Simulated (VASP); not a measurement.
# Be2C (Fm-3m) in VASP: single point with RPBE

Aim: the single point of Be2C with RPBE.

All numbers are computed with VASP 6.6.1; they aren't measurements. Logs are shortened: lines on timing, memory, paths and dates and some standing lists are left out, and cuts for length are marked.

## (1) The cell of the first run

Symmetry: Fm-3m, No. 225, cubic system. The conventional cell has a = 4.330 Å, b = 4.330 Å, c = 4.330 Å, α = 90.00°, β = 90.00°, γ = 90.00°. Within 2.5 Å of Be (site symmetry -43m) lie 4 C at 1.87 Å and 6 Be at 2.17 Å. Within 2.5 Å of C (site symmetry m-3m) lie 8 Be at 1.87 Å.

## (2) Single point, RPBE

The input, INCAR:

```
ALGO = Normal
EDIFF = 1E-6
ENCUT = 600
GGA = RP
GGA_COMPAT = False
ISIF = 2
ISMEAR = 0
LASPH = True
LCHARG = False
LREAL = False
LWAVE = False
NBANDS = 11
NELM = 120
PREC = Accurate
SIGMA = 0.1
```

The input, KPOINTS:

```
k-points
0
Gamma
  8 8 8
```

The input, POSCAR:

```
Be2C
1.0
    0.0000000000      2.1650000000      2.1650000000
    2.1650000000      0.0000000000      2.1650000000
    2.1650000000      2.1650000000      0.0000000000
Be C
2 1
Direct
    0.2500000000      0.2500000000      0.2500000000
    0.7500000000      0.7500000000      0.7500000000
    0.0000000000      0.0000000000      0.0000000000
```

Potentials or basis: VASP PAW PBE potentials, release 64 (Be, C).

Run with:

```
cat potpaw_PBE.64/Be/POTCAR potpaw_PBE.64/C/POTCAR > POTCAR
mpirun -np 1 vasp_std > vasp.out
```

OUTCAR:

```text
EDIFF = 1E-6
   ENCUT = 600
   GGA = RP
   ISIF = 2
   ISMEAR = 0
   LASPH = True
   LREAL = False
   NELM = 120
   PREC = Accurate

 ion  position               nearest neighbor table
   1  0.250  0.250  0.250-   3 1.87   3 1.87   3 1.87   3 1.87   2 2.17   2 2.17   2 2.17   2 2.17
                             2 2.17   2 2.17
   2  0.750  0.750  0.750-   3 1.87   3 1.87   3 1.87   3 1.87   1 2.17   1 2.17   1 2.17   1 2.17
                             1 2.17   1 2.17
   3  0.000  0.000  0.000-   2 1.87   2 1.87   2 1.87   1 1.87   2 1.87   1 1.87   1 1.87   1 1.87

  LATTYP: Found a face centered cubic cell.
 ALAT       =     4.3300000000

  Lattice vectors:

 A1 = (   0.0000000000,   2.1650000000,   2.1650000000)
 A2 = (   2.1650000000,   0.0000000000,   2.1650000000)
 A3 = (   2.1650000000,   2.1650000000,   0.0000000000)

Analysis of symmetry for initial positions (statically):
=====================================================================
 Subroutine PRICEL returns:
 Original cell was already a primitive cell.

 Routine SETGRP: Setting up the symmetry group for a
 face centered cubic supercell.

 Subroutine GETGRP returns: Found 48 space group operations
 (whereof 48 operations were pure point group operations)
 out of a pool of 48 trial point group operations.

The static configuration has the point symmetry O_h .

Analysis of symmetry for dynamics (positions and initial velocities):
=====================================================================
 Subroutine PRICEL returns:
 Original cell was already a primitive cell.

 Routine SETGRP: Setting up the symmetry group for a
 face centered cubic supercell.

 Subroutine GETGRP returns: Found 48 space group operations
 (whereof 48 operations were pure point group operations)
 out of a pool of 48 trial point group operations.

The dynamic configuration has the point symmetry O_h .

 Subroutine INISYM returns: Found 48 space group operations
 (whereof 48 operations are pure point group operations),
 and found     1 'primitive' translations

----------------------------------------------------------------------------------------

                                     Primitive cell

  volume of cell :      20.2957

  direct lattice vectors                    reciprocal lattice vectors
     0.000000000  2.165000000  2.165000000    -0.230946882  0.230946882  0.230946882
     2.165000000  0.000000000  2.165000000     0.230946882 -0.230946882  0.230946882
     2.165000000  2.165000000  0.000000000     0.230946882  0.230946882 -0.230946882

  length of vectors
     3.061772363  3.061772363  3.061772363     0.400011734  0.400011734  0.400011734

  position of ions in fractional coordinates (direct lattice)
     0.250000000  0.250000000  0.250000000
     0.750000000  0.750000000  0.750000000
     0.000000000  0.000000000  0.000000000

  ion indices of the primitive-cell ions
   primitive index   ion index
                 1           1
                 2           2
                 3           3

----------------------------------------------------------------------------------------

 KPOINTS: k-points

Automatic generation of k-mesh.
 Grid dimensions read from file:
 generate k-points for:    8    8    8

 Generating k-lattice:

  Cartesian coordinates                     Fractional coordinates (reciprocal lattice)
    -0.028868360  0.028868360  0.028868360     0.125000000  0.000000000  0.000000000
     0.028868360 -0.028868360  0.028868360     0.000000000  0.125000000  0.000000000
     0.028868360  0.028868360 -0.028868360     0.000000000  0.000000000  0.125000000

  Length of vectors
     0.050001467  0.050001467  0.050001467

  Shift w.r.t. Gamma in fractional coordinates (k-lattice)
     0.000000000  0.000000000  0.000000000

 Subroutine IBZKPT returns following result:
 ===========================================

 Found     29 irreducible k-points:

 Following reciprocal coordinates:
            Coordinates               Weight
  0.000000  0.000000  0.000000      1.000000
  0.125000  0.000000  0.000000      8.000000
  0.250000  0.000000  0.000000      8.000000
  0.375000  0.000000  0.000000      8.000000
  0.500000  0.000000  0.000000      4.000000
  0.125000  0.125000  0.000000      6.000000
[... 16 lines left out ...]
  0.500000  0.250000  0.125000     48.000000
 -0.375000  0.250000  0.125000     24.000000
 [... further k-points ...]
   k-points           NKPTS =     29   k-points in BZ     NKDIM =     29   number of bands    NBANDS=     11
   number of dos      NEDOS =    301   number of ions     NIONS =      3
   total plane-waves  NPLWV =  13824
   dimension x,y,z NGX =    24 NGY =   24 NGZ =   24
   dimension x,y,z NGXF=    48 NGYF=   48 NGZF=   48
   ions per type =               2   1
   NGX,Y,Z   is equivalent  to a cutoff of  13.03, 13.03, 13.03 a.u.
   NGXF,Y,Z  is equivalent  to a cutoff of  26.06, 26.06, 26.06 a.u.
 SYSTEM =  unknown system
   PREC   = accura    normal or accurate (medium, high low for compatibility)
   ISTART =      0    job   : 0-new  1-cont  2-samecut
   ICHARG =      2    charge: 1-file 2-atom 10-const
   ISPIN  =      1    spin polarized calculation?
   LNONCOLLINEAR =      F non collinear calculations
   LSORBIT =      F    spin-orbit coupling
   LASPH  =      T    aspherical Exc in radial PAW
   ENCUT  =  600.0 eV  44.10 Ry    6.64 a.u.   6.12  6.12  6.12*2*pi/ulx,y,z
   NELM   =    120;   NELMIN=  2; NELMDL= -5     # of ELM steps
   EDIFF  = 0.1E-05   stopping-criterion for ELM
   LREAL  =      F    real-space projection
   EDIFFG = 0.1E-04   stopping-criterion for IOM
   NSW    =      0    number of steps for IOM
   IBRION =     -1    ionic relax: 0-MD 1-quasi-New 2-CG
   NFREE  =      0    steps in history (QN), initial steepest desc. (CG)
   ISIF   =      2    stress and relaxation
   ISYM   =      2    0-nonsym 1-usesym 2-fastsym
   POTIM  = 0.5000    time-step for ionic-motion
   TEBEG  =    0.0;   TEEND  =   0.0 temperature during run
   PSTRESS=    0.0 pullay stress
   NELECT =       8.0000    total number of electrons
   NUPDOWN=      -1.0000    fix difference up-down
   EMIN   =  10.00;   EMAX   =-10.00  energy-range for DOS
   EFERMI =   0.00;   METHOD = LEGACY
   ISMEAR =     0;   SIGMA  =   0.10  broadening in eV -4-tet -1-fermi 0-gaus
   EFERMI_NEDOS =   21; number of points for ismear=-14 and -15
   IALGO  =     38    algorithm
   IMIX   =      4    mixing-type and parameters
     AMIX     =   0.40;   BMIX     =  1.00
     AMIX_MAG =   1.60;   BMIX_MAG =  1.00
  volume/ion in A,a.u.               =       6.77        45.65
  Fermi-wavevector in a.u.,A,eV,Ry     =   1.200338  2.268310 19.603432  1.440812
  Thomas-Fermi vector in A             =   2.336177
   LORBIT       =      0    0 simple, 1 ext, 2 COOP (PROOUT), +10 PAW based schemes
   GGA     = RP    functional components
   LHFCALC =     F    Hartree Fock is set to
   AEXX    =    0.0000 exact exchange contribution
   IVDW    =     0    specifies the selected vdW correction
   LEPSILON=     F    determine dielectric tensor
   LRPA    =     F    only Hartree local field effects (RPA)
 non-spin polarized calculation
 Gauss-broadening in eV      SIGMA  =   0.10
  energy-cutoff  :      600.00
  volume of cell :       20.30
 maximum number of plane-waves:       700
   NGX = 13   NGY = 13   NGZ = 13

 number of electron       8.0000000 magnetization

 Free energy of the ion-electron system (eV)
  ---------------------------------------------------
  ext. energy  EPLUGINS =         0.00000000
  ---------------------------------------------------
  free energy    TOTEN  =       -16.44759562 eV

  energy without entropy =      -16.44759562  energy(sigma->0) =      -16.44759562

 E-fermi :   8.2785     XC(G=0): -11.4147

 val. band max:        7.8234032526   @ k =   0.0000   0.0000   0.0000
 cond. band min:       8.9642008385   @ k =   0.5000   0.5000   0.0000
 fundamental gap:      1.1407975858
 Fermi energy:         8.2784625200

 k-point     1 :       0.0000    0.0000    0.0000
  band No.  band energies     occupation
      1      -7.2730      2.00000
      2       7.8234      2.00000
      3       7.8234      2.00000
      4       7.8234      2.00000
      5      12.0107      0.00000
      6      12.0107      0.00000
      7      12.0107      0.00000
      8      14.5438      0.00000
      9      21.0592      0.00000
     10      21.0592      0.00000
     11      21.0592      0.00000

 k-point     2 :       0.1250    0.0000    0.0000
  band No.  band energies     occupation
      1      -7.0233      2.00000
      2       5.9435      2.00000
      3       7.3841      2.00000
      4       7.3841      2.00000
      5      12.6511      0.00000
      6      12.6511      0.00000
      7      13.0835      0.00000
      8      15.1678      0.00000
      9      19.6388      0.00000
     10      19.6388      0.00000
     11      21.6389      0.00000

 k-point     3 :       0.2500    0.0000    0.0000
  band No.  band energies     occupation
      1      -6.2918      2.00000
      2       2.9863      2.00000
      3       6.6656      2.00000
      4       6.6656      2.00000
      5      13.3572      0.00000
      6      13.3572      0.00000
      7      13.9935      0.00000
      8      16.4867      0.00000
      9      19.1320      0.00000
     10      19.1320      0.00000
     11      23.1113      0.00000
[... 267 lines left out ...]
 k-point    23 :       0.5000    0.2500    0.1250
  band No.  band energies     occupation
      1      -4.6431      2.00000
      2       0.8827      2.00000
      3       3.6359      2.00000
      4       4.9827      2.00000
      5      13.0365      0.00000
      6      14.6341      0.00000
      7      15.9840      0.00000
      8      17.6601      0.00000
      9      20.0869      0.00000
     10      22.7549      0.00000
     11      25.1447      0.00000

 k-point    24 :      -0.3750    0.2500    0.1250
  band No.  band energies     occupation
      1      -3.9525      2.00000
      2      -0.2215      2.00000
      3       3.7018      2.00000
      4       4.4447      2.00000
      5      12.9888      0.00000
      6      14.4229      0.00000
      7      17.6299      0.00000
      8      18.4941      0.00000
      9      19.9508      0.00000
     10      21.5993      0.00000
     11      25.2986      0.00000

 [... further k-points ...]
[... 5 lines left out ...]
  --------------------------------------------------------------------------------------
  -------------------------------------------------------------------------------------
  Total        0.5151995      0.5151995      0.5151995      0.0000000     -0.0000000     -0.0000000
  in kB       40.6707613     40.6707613     40.6707613      0.0000000     -0.0000000     -0.0000000
  external PRESSURE =      40.6707613 kB  Pullay stress =       0.0000000 kB

 VOLUME and BASIS-vectors are now :
 -----------------------------------------------------------------------------
  energy-cutoff  :      600.00
  volume of cell :       20.30
      direct lattice vectors                 reciprocal lattice vectors
     0.000000000  2.165000000  2.165000000    -0.230946882  0.230946882  0.230946882
     2.165000000  0.000000000  2.165000000     0.230946882 -0.230946882  0.230946882
     2.165000000  2.165000000  0.000000000     0.230946882  0.230946882 -0.230946882

 POSITION                                       TOTAL-FORCE (eV/Angst)
 -----------------------------------------------------------------------------------
      1.08250      1.08250      1.08250         0.000000     -0.000000     -0.000000
      3.24750      3.24750      3.24750        -0.000000      0.000000      0.000000
      0.00000      0.00000      0.00000         0.000000     -0.000000     -0.000000
 -----------------------------------------------------------------------------------
    total drift:                               -0.000000     -0.000000      0.000000

  FREE ENERGIE OF THE ION-ELECTRON SYSTEM (eV)
  ---------------------------------------------------
  free  energy   TOTEN  =       -16.4475956227 eV

  energy  without entropy=      -16.4475956227  energy(sigma->0) =      -16.44759562
```

Run time: 16 s. Hardware: 1 thread of AMD EPYC 7R43 (Zen 3), shared host; peak memory 0.1 GiB.

What came out:

| Property | Result |
| --- | --- |
| Free energy | -16.4476 eV |
| Pressure | 4.1 GPa |
| Band gap on the k mesh | 1.14 eV, indirect (least direct gap 4.19 eV) |

Caveat: the PAW data sets were made with another functional, which shifts forces and pressure a little.
